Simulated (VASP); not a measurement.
## YTiO3: electronic free energy of the static lattice less the lowest against volume, fitted and tested on a withheld row

System: YTiO3, 4 Y, 4 Ti and 12 O in the cell, space group Pnma. From the study “YTiO3: structure and properties in VASP”.

Method: r2SCAN, no spin polarisation; plane waves and PAW (Y_sv, Ti_sv, O) (VASP 6.6.1). Settings shared by all rows: PAW datasets (Y_sv, Ti_sv, O), PAW release PBE 64, 5×4×5 k-mesh, ENCUT 520 eV, ISMEAR 0, SIGMA 0.05 eV. The other levels ran on the cell relaxed with r2SCAN, and without spin-orbit coupling unless named. Spin-orbit coupling is left out; it would split some degenerate bands. Magnetism was not tested. No search among competing phases was made, and a listed structure need not be the one stable at ambient conditions. All values are for a static lattice at zero temperature.

Each row is one run; the cell is scaled evenly and the fractional positions agree within 0.0002.

The table, with one value held back:

| volume (Å³/atom) | electronic free energy of the static lattice less the lowest (meV/atom) |
| --- | --- |
| 10.756 | 30.79 |
| 10.984 | 13.44 |
| 11.213 | ? |
| 11.442 | 0.00 |
| 11.671 | 2.52 |
| 11.9 | 10.42 |
| 12.129 | 23.12 |

Q: What electronic free energy of the static lattice less the lowest should the row at volume = 11.213 Å³/atom hold? Fit a suitable law to the other rows.

**Law.** Energy against volume follows the Birch–Murnaghan form, which is a polynomial in the Eulerian strain: third order, a cubic in t = (V/11.442)^(−2/3) − 1. In symbols, E = c0 + c1 t + c2 t² + c3 t³, with electronic free energy of the static lattice less the lowest in meV/atom.

**Fit.** Least squares on 6 rows gives c0 = -0.012123, c1 = 24.7015, c2 = 16677.6 and c3 = 3080.27.

| volume (Å³/atom) | t | computed | fit | computed − fit |
| --- | --- | --- | --- | --- |
| 10.756 | 0.042079 | 30.79 | 30.787 | 0.003 |
| 10.984 | 0.027608 | 13.44 | 13.447 | -0.007 |
| 11.442 | 0 | 0.00 | -0.012 | 0.012 |
| 11.671 | -0.013124 | 2.52 | 2.529 | -0.009 |
| 11.9 | -0.025826 | 10.42 | 10.420 | 0.000 |
| 12.129 | -0.038126 | 23.12 | 23.118 | 0.002 |

The slope vanishes at t = -7.41e-4, so the minimum lies at V = 11.442 × (1 + t)^(−3/2) = 11.45 Å³/atom. There B = V d²E/dV² = (4/9)(1 + t)² (d²E/dt²) / V = 207 GPa.

Shape and fractional positions are held, so this modulus can lie above that of a cell free to relax.

**Prediction.** At volume = 11.213 Å³/atom, t = 0.013569, so the law predicts 3.401 meV/atom. The computed value is 3.42 meV/atom, 0.019 above the prediction. The row lies between fitted rows, so this is an interpolation. The miss is 2.7 times the rms residual of the fit, 0.007.

Wall times in the study that this comes from, which may hold more runs than are used here (VASP, SCF, r2SCAN, YTiO3, 20 atoms, k-mesh 5×4×5, cutoff 520 eV): 7 runs, 2.9 to 3.3 min each, on 8 MPI ranks of Intel Xeon 6975P-C (Granite Rapids), shared host.

[Hosts, paths, dates, database ids (printed as entryN), source tags and the programs' standing remarks are cut or masked in the printed files.]

[A measured line is paired with the nearest computed mode of its activity, which favours agreement.]

[In band tables of VASP the shares of atoms and orbitals are scaled to a sum of 1 inside the atoms' spheres.]
